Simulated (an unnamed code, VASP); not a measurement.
## Cross-check of NaF (Villiaumite) between VASP and the unnamed code

Wanted: the spread between two codes on one cell, functional and k mesh. The cell is taken from a series of runs on this material, whose earlier steps may have relaxed, scaled, displaced or heated it; both programs get it as it stands.

Method: plane waves, with VASP 6.6.1 beside it; r2SCAN, in the unnamed code.

## Step 1: The starting structure

The structure is cubic, space group Fm-3m (No. 225). The conventional cell has a = 4.620 Å, b = 4.620 Å, c = 4.620 Å, α = 90.00°, β = 90.00°, γ = 90.00°. Nearest to Na lie 6 F at 2.31 Å. F has 6 Na at 2.31 Å nearest. Farther neighbours and most contacts between anions are not listed.

Structure file:

```xyz
2
Lattice="0.0000 2.3100 2.3100 2.3100 0.0000 2.3100 2.3100 2.3100 0.0000" Properties=species:S:1:pos:R:3 pbc="T T T"
Na    0.0000    0.0000    0.0000
F     2.3100    2.3100    2.3100
```

## Step 2: VASP: single point, r2SCAN

A single point takes one fixed geometry, so differences don't come from the geometry; what else differs is listed under the comparison.

Lines of VASP's logs that name or quote its potential files are left out.

File INCAR:

```
ALGO = Normal
EDIFF = 1E-6
ENCUT = 520
ISIF = 2
ISMEAR = 0
LASPH = True
LCHARG = False
LMIXTAU = True
LREAL = False
LWAVE = False
METAGGA = R2SCAN
NBANDS = 14
NELM = 80
PREC = Accurate
SIGMA = 0.01
```

File POSCAR:

```
NaF
1.0
    0.0000000000      2.3100000000      2.3100000000
    2.3100000000      0.0000000000      2.3100000000
    2.3100000000      2.3100000000      0.0000000000
Na F
1 1
Direct
    0.0000000000      0.0000000000      0.0000000000
    0.5000000000      0.5000000000      0.5000000000
```

File KPOINTS:

```
k-points
0
Gamma
  8 8 8
```

PAW data sets: Na_pv and F (PBE family, release 64).

Started as:

```bash
$ mpirun -np 1 vasp_std > vasp.out
```

Numbers of over 12 decimals in the logs are rounded to 6 here.

What it wrote:

```text
[banner, memory and clock lines left out]
POSCAR found type information on POSCAR NaF
 POSCAR found :  2 types and       2 ions
|                                                                             |
|                                                                             |
|     You enforced a specific xc type in the INCAR file but a different       |
|     [... a line on the potential file left out ...]
|     I HOPE YOU KNOW WHAT YOU ARE DOING!                                     |
|                                                                             |

 LDA part: xc-table for (None), standard interpolation
 POSCAR, INCAR and KPOINTS ok, starting setup
 FFT: planning ... GRIDC
 FFT: planning ... GRID_SOFT
 FFT: planning ... GRID
 WAVECAR not read
 entering main loop
N       E                     dE             d eps       ncg     rms          rms(c)
DAV:   1     0.106744912583E+03    0.10674E+03   -0.78334E+03   826   0.124E+03
DAV:   2    -0.102010810678E+02   -0.11695E+03   -0.10881E+03   902   0.367E+02
DAV:   3    -0.160621881506E+02   -0.58611E+01   -0.58352E+01  1028   0.719E+01
DAV:   4    -0.161094113973E+02   -0.47223E-01   -0.47221E-01   890   0.690E+00
DAV:   5    -0.161099300845E+02   -0.51869E-03   -0.51869E-03  1016   0.738E-01    0.480E+00
DAV:   6    -0.127118436044E+02    0.33981E+01   -0.11818E+00  1022   0.139E+01    0.158E+00
DAV:   7    -0.126049458855E+02    0.10690E+00   -0.94792E-01   872   0.110E+01    0.170E+00
DAV:   8    -0.129099130196E+02   -0.30497E+00   -0.36215E-01   812   0.740E+00    0.669E-01
DAV:   9    -0.123037686754E+02    0.60614E+00   -0.17738E-01   812   0.405E+00    0.100E+00
DAV:  10    -0.126207308880E+02   -0.31696E+00   -0.24897E-01   812   0.511E+00    0.290E-01
DAV:  11    -0.126240597436E+02   -0.33289E-02   -0.77636E-03   950   0.847E-01    0.356E-01
DAV:  12    -0.125974307234E+02    0.26629E-01   -0.73644E-03   812   0.130E+00    0.120E-01
DAV:  13    -0.125994114707E+02   -0.19807E-02   -0.13972E-03   890   0.412E-01    0.275E-02
DAV:  14    -0.126001822621E+02   -0.77079E-03   -0.18764E-04   812   0.171E-01    0.313E-02
DAV:  15    -0.126000336251E+02    0.14864E-03   -0.27488E-04   824   0.185E-01    0.167E-02
DAV:  16    -0.126001946471E+02   -0.16102E-03   -0.71223E-05   812   0.103E-01    0.430E-03
DAV:  17    -0.126002038510E+02   -0.92040E-05   -0.57339E-06   890   0.267E-02    0.188E-03
DAV:  18    -0.126001990123E+02    0.48387E-05   -0.44784E-07   914   0.800E-03    0.201E-03
DAV:  19    -0.126001988696E+02    0.14270E-06   -0.88536E-07   824   0.139E-02
   1 F= -.12600199E+02 E0= -.12600199E+02  d E =-.523638E-30
```

Hardware: 1 MPI rank of an x86-64 processor (model not recorded), shared host.

OUTCAR, selected parts (step 2):

```text
 ion  position               nearest neighbor table
   1  0.000  0.000  0.000-   2 2.31   2 2.31   2 2.31   2 2.31   2 2.31   2 2.31
   2  0.500  0.500  0.500-   1 2.31   1 2.31   1 2.31   1 2.31   1 2.31   1 2.31

----------------------------------------------------------------------------------------

  volume of cell :      24.6528

  direct lattice vectors                    reciprocal lattice vectors
     0.000000000  2.310000000  2.310000000    -0.216450216  0.216450216  0.216450216
     2.310000000  0.000000000  2.310000000     0.216450216 -0.216450216  0.216450216
     2.310000000  2.310000000  0.000000000     0.216450216  0.216450216 -0.216450216

 Following reciprocal coordinates:
            Coordinates               Weight
  0.000000  0.000000  0.000000      1.000000
  0.125000  0.000000  0.000000      8.000000
  0.250000  0.000000  0.000000      8.000000
  0.375000  0.000000  0.000000      8.000000
  0.500000  0.000000  0.000000      4.000000
  0.125000  0.125000  0.000000      6.000000
  0.250000  0.125000  0.000000     24.000000
  0.375000  0.125000  0.000000     24.000000
  0.500000  0.125000  0.000000     24.000000
 -0.375000  0.125000  0.000000     24.000000
 -0.250000  0.125000  0.000000     24.000000
 -0.125000  0.125000  0.000000     12.000000
  0.250000  0.250000  0.000000      6.000000
  0.375000  0.250000  0.000000     24.000000
  0.500000  0.250000  0.000000     24.000000
 -0.375000  0.250000  0.000000     24.000000
 -0.250000  0.250000  0.000000     12.000000
  0.375000  0.375000  0.000000      6.000000
  0.500000  0.375000  0.000000     24.000000
 -0.375000  0.375000  0.000000     12.000000
  0.500000  0.500000  0.000000      3.000000
  0.375000  0.250000  0.125000     24.000000
  0.500000  0.250000  0.125000     48.000000
 -0.375000  0.250000  0.125000     24.000000
 [... further k-points ...]
   k-points           NKPTS =     29   k-points in BZ     NKDIM =     29   number of bands    NBANDS=     14
   number of dos      NEDOS =    301   number of ions     NIONS =      2
   total plane-waves  NPLWV =  13824
[...]
k-point    11 :      -0.2500    0.1250    0.0000
  band No.  band energies     occupation
      1     -23.2541      2.00000
      2     -22.1866      2.00000
      3     -22.1636      2.00000
      4     -21.7997      2.00000
      5      -3.7555      2.00000
      6      -2.9774      2.00000
      7      -2.8700      2.00000
      8       7.2884      0.00000
      9      12.6607      0.00000
     10      17.2047      0.00000
     11      19.0128      0.00000
     12      20.2193      0.00000
     13      21.3652      0.00000
     14      24.4221      0.00000

 k-point    12 :      -0.1250    0.1250    0.0000
  band No.  band energies     occupation
      1     -23.1580      2.00000
      2     -22.1746      2.00000
      3     -22.1596      2.00000
      4     -21.9447      2.00000
      5      -3.2960      2.00000
      6      -2.8302      2.00000
      7      -2.7760      2.00000
      8       5.8779      0.00000
      9      14.1256      0.00000
     10      17.3421      0.00000
     11      18.0528      0.00000
     12      20.8801      0.00000
     13      21.9958      0.00000
     14      23.7375      0.00000

 k-point    13 :       0.2500    0.2500    0.0000
  band No.  band energies     occupation
      1     -23.1229      2.00000
      2     -22.1848      2.00000
      3     -22.1844      2.00000
      4     -21.9438      2.00000
      5      -3.5782      2.00000
      6      -2.9014      2.00000
      7      -2.9013      2.00000
      8       6.9981      0.00000
      9      13.0081      0.00000
     10      17.8153      0.00000
     11      17.9169      0.00000
     12      17.9170      0.00000
     13      24.0927      0.00000
     14      25.1988      0.00000

 [... further k-points ...]

------------------------ aborting loop because EDIFF is reached ----------------------------------------

  FORCE on cell =-STRESS in cart. coord.  units (eV):
  Direction    XX          YY          ZZ          XY          YZ          ZX
  --------------------------------------------------------------------------------------
  augment    63.74972    63.74972    63.74972     0.00023     0.00023     0.00023
  -------------------------------------------------------------------------------------
  Total       -0.2461246     -0.2461246     -0.2461246      0.0000000      0.0000000      0.0000000
  in kB      -15.9955677    -15.9955677    -15.9955677      0.0000000      0.0000000      0.0000000
  external PRESSURE =     -15.9955677 kB  Pullay stress =       0.0000000 kB

 VOLUME and BASIS-vectors are now :
 -----------------------------------------------------------------------------
  energy-cutoff  :      520.00
  volume of cell :       24.65
      direct lattice vectors                 reciprocal lattice vectors
     0.000000000  2.310000000  2.310000000    -0.216450216  0.216450216  0.216450216
     2.310000000  0.000000000  2.310000000     0.216450216 -0.216450216  0.216450216
     2.310000000  2.310000000  0.000000000     0.216450216  0.216450216 -0.216450216

 POSITION                                       TOTAL-FORCE (eV/Angst)
 -----------------------------------------------------------------------------------
      0.00000      0.00000      0.00000        -0.000000      0.000000      0.000000
      2.31000      2.31000      2.31000         0.000000     -0.000000     -0.000000
 -----------------------------------------------------------------------------------
    total drift:                                0.000000     -0.000000      0.000000

  FREE ENERGIE OF THE ION-ELECTRON SYSTEM (eV)
  ---------------------------------------------------
  free  energy   TOTEN  =       -12.6001988696 eV

  energy  without entropy=      -12.6001988696  energy(sigma->0) =      -12.60019887

[... 11 further parts left out ...]
```

The run ends at a pressure of -1.60 GPa.

## Step 3: unnamed code: single point, r2SCAN

The unnamed code runs on its default PAW (the set named soft_2) files.

The same cell, functional and mesh now go to the unnamed code, which takes its cutoff from its data sets.

File input.yaml:

```yaml
crystal:
  lattice:
    - [0.0, 2.31, 2.31]
    - [2.31, 0.0, 2.31]
    - [2.31, 2.31, 0.0]
  atoms:
    - { symbol: Na, position: [0.0, 0.0, 0.0] }
    - { symbol: F, position: [0.5, 0.5, 0.5] }
kpoints:
  mp_grid: { grid: [8, 8, 8] }
  band_path:
    path:
      - [[0.0, 0.0, 0.0], [0.5, 0.0, 0.5], [0.5, 0.25, 0.75], [0.375, 0.375, 0.75], [0.0, 0.0, 0.0], [0.5, 0.5, 0.5], [0.625, 0.25, 0.625], [0.5, 0.25, 0.75], [0.5, 0.5, 0.5], [0.375, 0.375, 0.75]]
      - [[0.625, 0.25, 0.625], [0.5, 0.0, 0.5]]
    npoints: 6
scf:
  occupations: { method: fixed }
  n_extra_bands: 6
hamiltonian:
  xc: r2scan
  pseudopotentials: { kind: paw }
output:
  optics:
    e_range: [0, 14]
    de: 0.025
    sigma: 0.1
    nscf_kmesh: { grid: [12, 12, 12] }
    kdotp_interpolation: "on"
    bands: { spectra_wanted_up_to: 14 }
  write_bands: true
```

Started as:

```bash
$ dft run input.yaml --threads 4 --pin off --max-ram 8192MiB --backend cpu --events-out ev --progress --plain --runs-dir out
```

What it wrote:

```text
scf.n_extra_bands = 6 over 8 filled bands (N_el = 16.0): the run solves 14 bands
Engine: dft, aarch64-unknown-linux-gnu
Pseudopotentials: kind: paw
Pseudopotential: Na, paw, valence charge 9, recommended cutoff 500 eV (meta_gga), Na.paw
Pseudopotential: F, paw, valence charge 7, recommended cutoff 500 eV (meta_gga), F.paw
Functional definition: r2SCAN
  parameter k0 = 0.174
  parameter k1 = 0.065
  parameter a1 = 4.9479
  exchange = r2scan_x(k0 = k0, k1 = k1, a1 = a1)
  correlation = r2scan_c
Crystal: 2 atoms, lattice volume = 24.653 Å³
Basis set: ecut = 500 eV, 609 PW (Γ), exchange–correlation on 96×96×96 points (64 copies of the dense FFT grid, shifted against one another)
Bands: 14, of which v1, the nominal top of the filled ones, is band 8 counted from 1 (7 counted from 0)
Symmetry: 48 space group operations
Space group: Fm-3m (ITA 225), of the structure as read, at distance tolerance 2.9e-5 Å
k-points: 29 of 512
Non-local potential: Na, projectors of the file, l = 0: 3, l = 1: 2, l = 2: 1
Non-local potential: F, projectors of the file, l = 0: 2, l = 1: 2, l = 2: 1
PAW form: soft (Blöchl's): semilocal exchange-correlation on the pseudo side does not see the compensation charge
PAW frozen core: Na, regenerated for the run's functional (the file was generated under x = pbe(κ = 0.804, μ = 0.219515), c = pbe(β = 0.066725))
PAW frozen core: F, regenerated for the run's functional (the file was generated under x = pbe(κ = 0.804, μ = 0.219515), c = pbe(β = 0.066725))
PAW one-centre angular grid: Na, 302 points (default); XC on 339 of its mesh's 2595 points in the sphere
PAW one-centre angular grid: F, 302 points (default); XC on 160 Gauss nodes
Initial density: superposition of atomic densities (neutral atoms: chi_scale 0, normalization atom), corrected by the library's trained network
Initial wavefunctions: pseudopotential atomic-orbital guess
Functional: x = r2scan, c = r2scan; τ floored in thin density (d = 2e-4 eV/Å³)
SCF iter   1: F=—  HF=-2301.340611 eV  |F-HF|=—  |Δ(HF+E_count)|=         —  Δρ=9.65e-3  dr2=1.42e-2  dr2_τ=2.72e-2  ethr=1.77e-3  ⟨swp⟩=4.7  Hψ=1970  notcnv=0  defer=109
preconditioner: auto → none  [insulator: Δε(μ)=7.403 eV  Ē_g=30.821 eV  n_scr=8 (ndim 8)  ℏωp=28.0 eV  f_vac=0.108  ε∞_Penn≈1.8]
SCF iter   2: F=—  HF=-2301.371566 eV  |F-HF|=—  |Δ(HF+E_count)|=   3.10e-2  Δρ=3.88e-3  dr2=9.71e-4  dr2_τ=4.70e-4  ethr=8.86e-5  ⟨swp⟩=3.0  Hψ=966  notcnv=0  defer=114
SCF iter   3: F=—  HF=-2301.371672 eV  |F-HF|=—  |Δ(HF+E_count)|=   1.06e-4  Δρ=1.14e-3  dr2=2.29e-4  dr2_τ=4.13e-5  ethr=6.07e-6  ⟨swp⟩=2.4  Hψ=639  notcnv=0  defer=114
SCF iter   4: F=—  HF=-2301.371647 eV  |F-HF|=—  |Δ(HF+E_count)|=   2.50e-5  Δρ=5.21e-4  dr2=1.59e-5  dr2_τ=4.89e-6  ethr=1.43e-6  ⟨swp⟩=2.4  Hψ=524  notcnv=0  defer=108
SCF iter   5: F=—  HF=-2301.371649 eV  |F-HF|=—  |Δ(HF+E_count)|=   1.35e-6  Δρ=3.25e-5  dr2=4.33e-8  dr2_τ=3.34e-8  ethr=9.91e-8  ⟨swp⟩=2.4  Hψ=516  notcnv=0  defer=42
SCF iter   6: F=—  HF=-2301.371648 eV  |F-HF|=—  |Δ(HF+E_count)|=   9.58e-7  Δρ=5.01e-6  dr2=2.33e-9  dr2_τ=6.92e-10  ethr=2.70e-10  ⟨swp⟩=2.0  Hψ=596  notcnv=0  defer=42
SCF iter   7: F=—  HF=-2301.371648 eV  |F-HF|=—  |Δ(HF+E_count)|=  4.82e-11  Δρ=2.52e-7  dr2=1.16e-11  dr2_τ=1.07e-12  ethr=1.46e-11  ⟨swp⟩=2.0  Hψ=455  notcnv=0  defer=42
SCF iter   8: F=-2301.371648 eV  HF=-2301.371648 eV  |F-HF|=9.09e-13  |Δ(HF+E_count)|=  3.18e-12  Δρ=5.76e-8  dr2=4.15e-13  dr2_τ=2.68e-14  ethr=1.00e-12  ⟨swp⟩=7.9  Hψ=1410  notcnv=0
SCF 1 converged in 8 iterations: F = -2301.371648 eV  dr2 = 4.15e-13
  greatest PAW one-centre occupation: 1.000 electrons in one spin orbital (limit 2), on the Na atom at site 0 (counted from 0), in its partial waves of l = 0
NSCF: frozen V_eff on 62 k-points
NSCF: frozen V_eff on 72 k-points
[...]
output.optics: what the bands over the 16 summed would add to eps1, eps2 and the energy-loss function is held between a lower and an upper bound (7 Lanczos steps). eps1, eps2 and their loss function (loss_summed_bands) are given on every row as the summed bands alone make them. Along an axis, on a row where the two bounds hold the loss function to about 1 % of the greater of itself and 0.5 % of |1/eps|, its cell (loss_completed) is given, with the completed eps1 and eps2 that it is formed of (a cell that is left empty reads nan in the table and null in the record). The two bounds hold it so along every axis on all 561 rows up to 14.000 eV. [rest of the remark cut]
SCF converged after 8 iterations
Free energy (F): -2301.371648 eV
Harris-Foulkes:  -2301.371648 eV  (|F-HF|=9.09e-13)
Internal energy: -2301.371648 eV  (E = F + TS)
E sigma→0 (E₀):  -2301.371648 eV
Fermi energy:    0.451431 eV
--- Per-component energies (eV) ---
  E_band       = -251.198955
  E_kinetic    = 330.764931
  E_local      = -1691.176604  (includes V_loc(G=0)·N_el)
  E_nonlocal   = 188.798098
  E_hartree    = 601.118854
  E_xc         = -117.327144
  E_vxc        = -173.539736  (∫ρ·V_xc dr)
  E_paw        = -470.656229  (= ΣΔE_a)
  E_vpaw       = -122.037436  (= ΣTr[D̂ρ^β])
  E_aug_tail   = 0.001029  (compensation charges beyond the density's cutoff)
  E_vtau       = 13.753047  (kinetic-family band-sum trace: ∫τ·v_τ [+ j·A + Jᵃ·Aᵃ] dr)
  E_ewald      = -1142.836923
  E_core_change = -0.057659  (= ΣΔE_core)
  E_smearing   = -0.000000  (= −TS)
  E_closure    = -0.000000  (closes the sum)
  Σ components = -2301.371648   (vs F -2301.371648, Δ=0.00e0)
--- Band table (eV; the first three rows and the last of 29) ---
  k-point 0: bands = [... 4 lower, -18.9116, 0.4514, 0.4514, 0.4514, 7.6371, 20.5873, 20.5873, 20.5873, ... 2 higher]
  k-point 1: bands = [... 4 lower, -18.8219, 0.1664, 0.4129, 0.4129, 8.1838, 18.7042, 20.8447, 20.8447, ... 2 higher]
  k-point 2: bands = [... 4 lower, -18.6408, -0.4253, 0.3211, 0.3211, 9.5205, 16.5795, 21.4389, 21.4389, ... 2 higher]
  k-point 28: bands = [... 4 lower, -18.6951, -0.4233, -0.4233, -0.1171, 14.5973, 14.5973, 17.0795, 18.6101, ... 2 higher]
```

Run time: 4.8 s. Hardware: 4 threads of Arm Neoverse V2, shared host; peak memory 0.62 GiB.

## Step 4: Side by side

Known differences besides the potentials themselves: VASP keeps PBE cores, the unnamed code makes them for the functional; fixed occupations in the unnamed code, narrow Gaussian smearing in VASP; the data sets hold 16 valence electrons in the unnamed code (on its default PAW (the set named soft_2) files) and 14 in VASP; the cutoff is 500 eV in the unnamed code and 520 eV in VASP. Total energies have different zeros and are not compared.

The two programs side by side:

| quantity | unnamed code | VASP | difference |
| --- | --- | --- | --- |
| gap on the k mesh (eV) | 7.186 | 7.224 | -0.039 |

A gap on the mesh is an upper bound, since the band edges may lie between its points.

## Step 5: Results

- difference in gap on the k mesh (single point, r2SCAN): -0.039 eV

The difference in gap on the k mesh is -0.039 eV (single point, r2SCAN), within the 0.08 eV picked in this series as the mark of a large difference. The data sets hold unlike numbers of valence electrons (16 in the unnamed code and 14 in VASP), so part of the differences may come from the potentials. Such differences can come from data sets, numerical settings and the points named under the comparisons, not from the functional's error against experiment.

[Lines on the potential files, build, host, timing and source positions are cut from VASP's logs without a mark.]

[Logs are printed without paths, hosts, clocks, repeated set-up lines and the standing remarks that a program may print on its own settings, such as how far it seeks lower states.]

[Hosts, paths, dates, database ids (printed as entryN), source tags and the programs' standing remarks are cut or masked in the printed files.]

[VASP runs that did not converge can be left out without a line of their own.]
